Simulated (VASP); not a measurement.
# Mn2SnS4 (Cmmm) in VASP: single point with PBEsol+U

Aim: the single point of Mn2SnS4 with PBEsol+U.

Program: VASP 6.6.1. These are calculated values, not measurements. Logs are shortened: lines on timing, memory, paths and dates and some standing lists are left out, and cuts for length are marked.

## 1. The cell of the first run

The structure is orthorhombic, space group Cmmm (No. 65). Conventional cell: a = 7.353 Å, b = 10.414 Å, c = 3.680 Å, α = 90.00°, β = 90.00°, γ = 90.00°. Mn (site symmetry 2/m) has 6 S at 2.60 Å within 3.4 Å. S (site symmetry m2m) has 1 Sn at 2.58 Å and 4 Mn at 2.60 Å within 3.4 Å. S (site symmetry 2mm) has 2 Sn at 2.60 Å and 2 Mn at 2.60 Å within 3.4 Å. Sn (site symmetry mmm) has 6 S at 2.58 to 2.60 Å within 3.4 Å.

## 2. Single point, PBEsol+U, non-collinear spin, twin_end start

File INCAR:

```
PREC = Accurate ; ENCUT = 500
EDIFF = 1E-6 ; ISMEAR = 0
SIGMA = 0.05 ; LREAL = False
LASPH = True ; NELM = 200
ALGO = Normal ; ISIF = 2
LWAVE = False ; LCHARG = False
LNONCOLLINEAR = True ; MAGMOM = -2.23 0 3.87 2.24 0 -3.87 0 0 0 0 0 0 0 0 0 0 0 0 0 0 0
LORBIT = 11 ; LMAXMIX = 4
LDAU = True ; LDAUTYPE = 2
LDAUL = 2 -1 -1 ; LDAUU = 2 0 0
LDAUJ = 0 0 0 ; LDAUPRINT = 1
GGA = PS ; NBANDS = 81
GGA_COMPAT = False ; KPAR = 4
```

File KPOINTS:

```
regular mesh
0
Gamma
  3 3 5
```

File POSCAR:

```
Mn2SnS4
1.0
    3.6763883300     -5.2070914700      0.0000000000
    3.6763883300      5.2070914700      0.0000000000
    0.0000000000      0.0000000000      3.6795973300
Mn S Sn
2 4 1
Direct
    0.5000000000      0.0000000000      0.5000000000
    0.0000000000      0.5000000000      0.5000000000
    0.2478420000      0.7521580000      0.0000000000
    0.7521580000      0.2478420000      0.0000000000
    0.2491200000      0.2491200000      0.5000000000
    0.7508800000      0.7508800000      0.5000000000
    0.0000000000      0.0000000000      0.0000000000
```

Potentials or basis: VASP PAW PBE potentials, release 64 (Mn_pv, S, Sn_d).

On the command line:

```console
$ cat potpaw_PBE.64/Mn_pv/POTCAR potpaw_PBE.64/S/POTCAR potpaw_PBE.64/Sn_d/POTCAR > POTCAR
$ mpirun -np 4 vasp_ncl > vasp.out
```

OUTCAR:

```text
PREC = Accurate
   ENCUT = 500
   EDIFF = 1E-6
   ISMEAR = 0
   LREAL = False
   LASPH = True
   NELM = 200
   ISIF = 2
   LNONCOLLINEAR = True
   LORBIT = 11
   GGA = PS

 ion  position               nearest neighbor table
   1  0.500  0.000  0.500-   3 2.60   4 2.60   3 2.60   4 2.60   5 2.60   6 2.60
   2  0.000  0.500  0.500-   3 2.60   4 2.60   3 2.60   4 2.60   5 2.60   6 2.60
   3  0.248  0.752  0.000-   7 2.58   2 2.60   1 2.60   1 2.60   2 2.60
   4  0.752  0.248  0.000-   7 2.58   2 2.60   1 2.60   1 2.60   2 2.60
   5  0.249  0.249  0.500-   7 2.60   7 2.60   1 2.60   2 2.60
   6  0.751  0.751  0.500-   7 2.60   7 2.60   1 2.60   2 2.60
   7  0.000  0.000  0.000-   3 2.58   4 2.58   5 2.60   6 2.60   5 2.60   6 2.60

  LATTYP: Found a base centered orthorhombic cell.
 ALAT       =     7.3527766600
 B/A-ratio  =     1.4163605698
 C/A-ratio  =     0.5004364338

  Lattice vectors:

 A1 = (   3.6763883300,  -5.2070914700,   0.0000000000)
 A2 = (   3.6763883300,   5.2070914700,   0.0000000000)
 A3 = (   0.0000000000,   0.0000000000,   3.6795973300)

Analysis of symmetry for initial positions (statically):
=====================================================================
 Subroutine PRICEL returns:
 Original cell was already a primitive cell.

 Routine SETGRP: Setting up the symmetry group for a
 base centered orthorhombic supercell.

 Subroutine GETGRP returns: Found  8 space group operations
 (whereof  8 operations were pure point group operations)
 out of a pool of  8 trial point group operations.

The static configuration has the point symmetry D_2h.

Analysis of symmetry for dynamics (positions and initial velocities):
=====================================================================
 Subroutine PRICEL returns:
 Original cell was already a primitive cell.

 Routine SETGRP: Setting up the symmetry group for a
 base centered orthorhombic supercell.

 Subroutine GETGRP returns: Found  8 space group operations
 (whereof  8 operations were pure point group operations)
 out of a pool of  8 trial point group operations.

The dynamic configuration has the point symmetry D_2h.

Analysis of structural, dynamic, and magnetic symmetry:
=====================================================================
 Subroutine PRICEL returns:
 Original cell was already a primitive cell.

 Routine SETGRP: Setting up the symmetry group for a
 base centered orthorhombic supercell.

 Subroutine GETGRP returns: Found  2 space group operations
 (whereof  2 operations were pure point group operations)
 out of a pool of  8 trial point group operations.

The overall configuration has the point symmetry S_2 .

 Subroutine INISYM returns: Found  2 space group operations
 (whereof  2 operations are pure point group operations),
 and found     1 'primitive' translations

----------------------------------------------------------------------------------------

                                     Primitive cell

  volume of cell :     140.8792

  direct lattice vectors                    reciprocal lattice vectors
     3.676388330 -5.207091470  0.000000000     0.136003043 -0.096022895  0.000000000
     3.676388330  5.207091470  0.000000000     0.136003043  0.096022895  0.000000000
     0.000000000  0.000000000  3.679597330     0.000000000  0.000000000  0.271768868

  length of vectors
     6.374137803  6.374137803  3.679597330     0.166484907  0.166484907  0.271768868

  position of ions in fractional coordinates (direct lattice)
     0.500000000  1.000000000  0.500000000
[... 209 lines left out ...]
  0.8568 -0.0000  0.0018 -0.0000  0.0015      0.0000  0.0000 -0.0000  0.0000 -0.0000
 -0.0000  0.8557 -0.0000 -0.0034 -0.0000     -0.0000 -0.0000 -0.0000  0.0000 -0.0000
  0.0018 -0.0000  0.8657  0.0000  0.0097      0.0000  0.0000 -0.0000 -0.0000  0.0000
 -0.0000 -0.0034  0.0000  0.8844 -0.0000     -0.0000 -0.0000  0.0000 -0.0000 -0.0000
  0.0015 -0.0000  0.0097 -0.0000  0.8802      0.0000  0.0000 -0.0000  0.0000 -0.0000

 occupancies and eigenvectors

  o =  0.0179  v =  0.0002 -0.9657  0.0000  0.0132 -0.0000 -0.0001  0.2590 -0.0000 -0.0036  0.0000      0.0000 -0.0105 -0.0000  0.0001  0.0000 -0.0000  0.0027  0.0000 -0.0000 -0.0000
  o =  0.0197  v =  0.8953  0.0002  0.3095  0.0000 -0.1886 -0.2401 -0.0001 -0.0830 -0.0000  0.0506      0.0000  0.0000 -0.0000 -0.0000  0.0000  0.0001 -0.0000  0.0000 -0.0000 -0.0000
  o =  0.0222  v =  0.3624  0.0001 -0.7693 -0.0001  0.4580 -0.0972 -0.0000  0.2063  0.0000 -0.1228      0.0000 -0.0000  0.0000  0.0000 -0.0000  0.0000  0.0000 -0.0001  0.0000  0.0001
  o =  0.1190  v =  0.0034  0.0000  0.4953  0.0032  0.8292 -0.0009 -0.0000 -0.1328 -0.0009 -0.2224      0.0000 -0.0000 -0.0000 -0.0000 -0.0000  0.0000  0.0000  0.0001  0.0000  0.0001
  o =  0.1208  v =  0.0000 -0.0132  0.0017 -0.9658  0.0027 -0.0000  0.0035 -0.0005  0.2590 -0.0007      0.0000  0.0001  0.0000  0.0044  0.0000 -0.0000 -0.0000  0.0000 -0.0013 -0.0000
  o =  0.9154  v = -0.0001 -0.2559  0.0000 -0.0405 -0.0000 -0.0004 -0.9540  0.0001 -0.1509 -0.0001      0.0000  0.0022  0.0000  0.0004  0.0000  0.0000  0.0087  0.0000  0.0014  0.0000
  o =  0.9165  v =  0.2515 -0.0001 -0.0622 -0.0000  0.0028  0.9376 -0.0005 -0.2318 -0.0000  0.0103      0.0000  0.0000 -0.0000  0.0000 -0.0000 -0.0004  0.0000  0.0001  0.0000 -0.0000
  o =  0.9214  v =  0.0571  0.0000  0.2260 -0.0000 -0.1130  0.2129  0.0000  0.8426 -0.0001 -0.4213      0.0000 -0.0000  0.0000 -0.0000 -0.0000 -0.0001 -0.0000 -0.0003  0.0000  0.0002
  o =  0.9399  v = -0.0000  0.0404 -0.0002 -0.2556 -0.0003 -0.0001  0.1508 -0.0006 -0.9532 -0.0011      0.0000  0.0017 -0.0000 -0.0106 -0.0000  0.0000  0.0062 -0.0000 -0.0392 -0.0000
  o =  0.9405  v =  0.0247  0.0000  0.1103 -0.0003  0.2331  0.0922  0.0001  0.4113 -0.0013  0.8691      0.0000  0.0000  0.0000 -0.0000  0.0000 -0.0000  0.0000 -0.0002 -0.0000 -0.0003

 number of electron      64.0000025 magnetization       0.0041183      0.0014018      0.0023772

 Free energy of the ion-electron system (eV)
  ---------------------------------------------------
  ext. energy  EPLUGINS =         0.00000000
  ---------------------------------------------------
  free energy    TOTEN  =       -42.89083970 eV

  energy without entropy =      -42.89083970  energy(sigma->0) =      -42.89083970

 E-fermi :   5.5579     XC(G=0): -10.2214

 val. band max:        5.1878111412   @ k =  -0.0000   0.3333   0.0000
 cond. band min:       5.7952006701   @ k =   0.0000   0.0000   0.0000
 fundamental gap:      0.6073895289
 Fermi energy:         5.5578671573

 k-point     1 :       0.0000    0.0000    0.0000
  band No.  band energies     occupation
      1     -44.4989      1.00000
      2     -44.4985      1.00000
      3     -44.4793      1.00000
      4     -44.4790      1.00000
      5     -44.4673      1.00000
      6     -44.4669      1.00000
[... 1806 lines left out ...]
     75       8.8022      0.00000
     76       8.8026      0.00000
 [bands above 76 left out]

------------------------ aborting loop because EDIFF is reached ----------------------------------------

  FORCE on cell =-STRESS in cart. coord.  units (eV):
  Direction    XX          YY          ZZ          XY          YZ          ZX
  --------------------------------------------------------------------------------------
  -------------------------------------------------------------------------------------
  Total       -2.3973230     -2.3258387     -2.2376182      0.0000682     -0.0000727     -0.0005479
  in kB      -27.2640428    -26.4510729    -25.4477673      0.0007760     -0.0008264     -0.0062309
  external PRESSURE =     -26.3876277 kB  Pullay stress =       0.0000000 kB

 VOLUME and BASIS-vectors are now :
 -----------------------------------------------------------------------------
  energy-cutoff  :      500.00
  volume of cell :      140.88
      direct lattice vectors                 reciprocal lattice vectors
     3.676388330 -5.207091470  0.000000000     0.136003043 -0.096022895  0.000000000
     3.676388330  5.207091470  0.000000000     0.136003043  0.096022895  0.000000000
     0.000000000  0.000000000  3.679597330     0.000000000  0.000000000  0.271768868

 POSITION                                       TOTAL-FORCE (eV/Angst)
 -----------------------------------------------------------------------------------
      1.83819     -2.60355      1.83980        -0.000000     -0.000000      0.000000
      1.83819      2.60355      1.83980         0.000000     -0.000000      0.000000
      3.67639      2.62602      0.00000         0.000108      0.273888     -0.000028
      3.67639     -2.62602      0.00000        -0.000108     -0.273888      0.000028
      1.83172      0.00000      1.83980        -0.373233     -0.000038     -0.000003
      5.52105      0.00000      1.83980         0.373233      0.000038      0.000003
      0.00000      0.00000      0.00000        -0.000000     -0.000000      0.000000
 -----------------------------------------------------------------------------------
    total drift:                                0.000000      0.000000     -0.000000

  FREE ENERGIE OF THE ION-ELECTRON SYSTEM (eV)
  ---------------------------------------------------
  free  energy   TOTEN  =       -42.8908396977 eV

  energy  without entropy=      -42.8908396977  energy(sigma->0) =      -42.89083970

 total charge

# of ion       s       p       d       tot
------------------------------------------
    1        0.218   6.170   4.915  11.303
    2        0.218   6.170   4.915  11.303
    3        1.330   2.377   0.000   3.708
    4        1.330   2.377   0.000   3.708
    5        1.345   2.340   0.000   3.684
    6        1.345   2.340   0.000   3.684
    7        1.031   1.018  10.142  12.191
--------------------------------------------------
tot          6.818  22.792  19.972  49.581

 magnetization (x)

# of ion       s       p       d       tot
------------------------------------------
    1       -0.011  -0.009  -2.161  -2.181
    2        0.011   0.009   2.164   2.184
    3        0.000   0.000   0.000   0.000
    4        0.000   0.000   0.000   0.000
    5        0.000   0.000   0.000   0.000
    6        0.000   0.000   0.000   0.000
    7        0.000  -0.000   0.000   0.000
--------------------------------------------------
tot          0.000   0.000   0.004   0.004

 magnetization (y)

# of ion       s       p       d       tot
------------------------------------------
    1        0.000   0.000   0.002   0.002
    2       -0.000  -0.000  -0.001  -0.001
    3       -0.000  -0.000   0.000  -0.000
    4       -0.000  -0.000   0.000  -0.000
    5        0.000  -0.000   0.000   0.000
    6        0.000  -0.000   0.000   0.000
    7        0.000   0.000   0.000   0.000
--------------------------------------------------
tot          0.000  -0.000   0.001   0.001

 magnetization (z)

# of ion       s       p       d       tot
------------------------------------------
    1        0.018   0.016   3.746   3.781
    2       -0.018  -0.016  -3.745  -3.779
    3       -0.000  -0.000   0.000  -0.000
    4       -0.000  -0.000   0.000  -0.000
    5        0.000  -0.000   0.000  -0.000
    6        0.000  -0.000   0.000  -0.000
    7        0.000   0.000   0.000   0.000
--------------------------------------------------
tot         -0.000  -0.000   0.002   0.002
```

Run time: 7.1 min. Hardware: 4 MPI ranks of AMD EPYC 7R13 (Zen 3), shared host; peak memory 0.73 GiB.

What came out:

```yaml
Free_energy: -42.8908 eV
Pressure: -2.6 GPa
Largest_force: 0.373 eV/Å
Band_gap_on_the_k_mesh: 0.61 eV (least direct gap 1.09 eV)
Net_moment: 0.00 μB per cell
Valence_electrons_inside_the_program's_atomic_spheres: Mn 11.30; S 3.71, 3.68 (each value once); Sn 12.19
```

Forces on the atoms (eV/Å):
```
Mn   0.000  0.000  0.000
Mn   0.000  0.000  0.000
S    0.000  0.274  0.000
S    0.000 -0.274  0.000
S   -0.373  0.000  0.000
S    0.373  0.000  0.000
Sn   0.000  0.000  0.000
```

Stress tensor (GPa, compression positive):
```
-2.73  0.00  0.00
 0.00 -2.65  0.00
 0.00  0.00 -2.54
```

Moments on the atoms (μB; x, y, z):
```
Mn  -2.18  0.00  3.78
Mn   2.18  0.00 -3.78
S    0.00  0.00  0.00
S    0.00  0.00  0.00
S    0.00  0.00  0.00
S    0.00  0.00  0.00
Sn   0.00  0.00  0.00
```

Caveat: the PAW data sets were made with another functional, which shifts forces and pressure a little; spin-orbit coupling is left out, which moves the levels of the heavy elements.
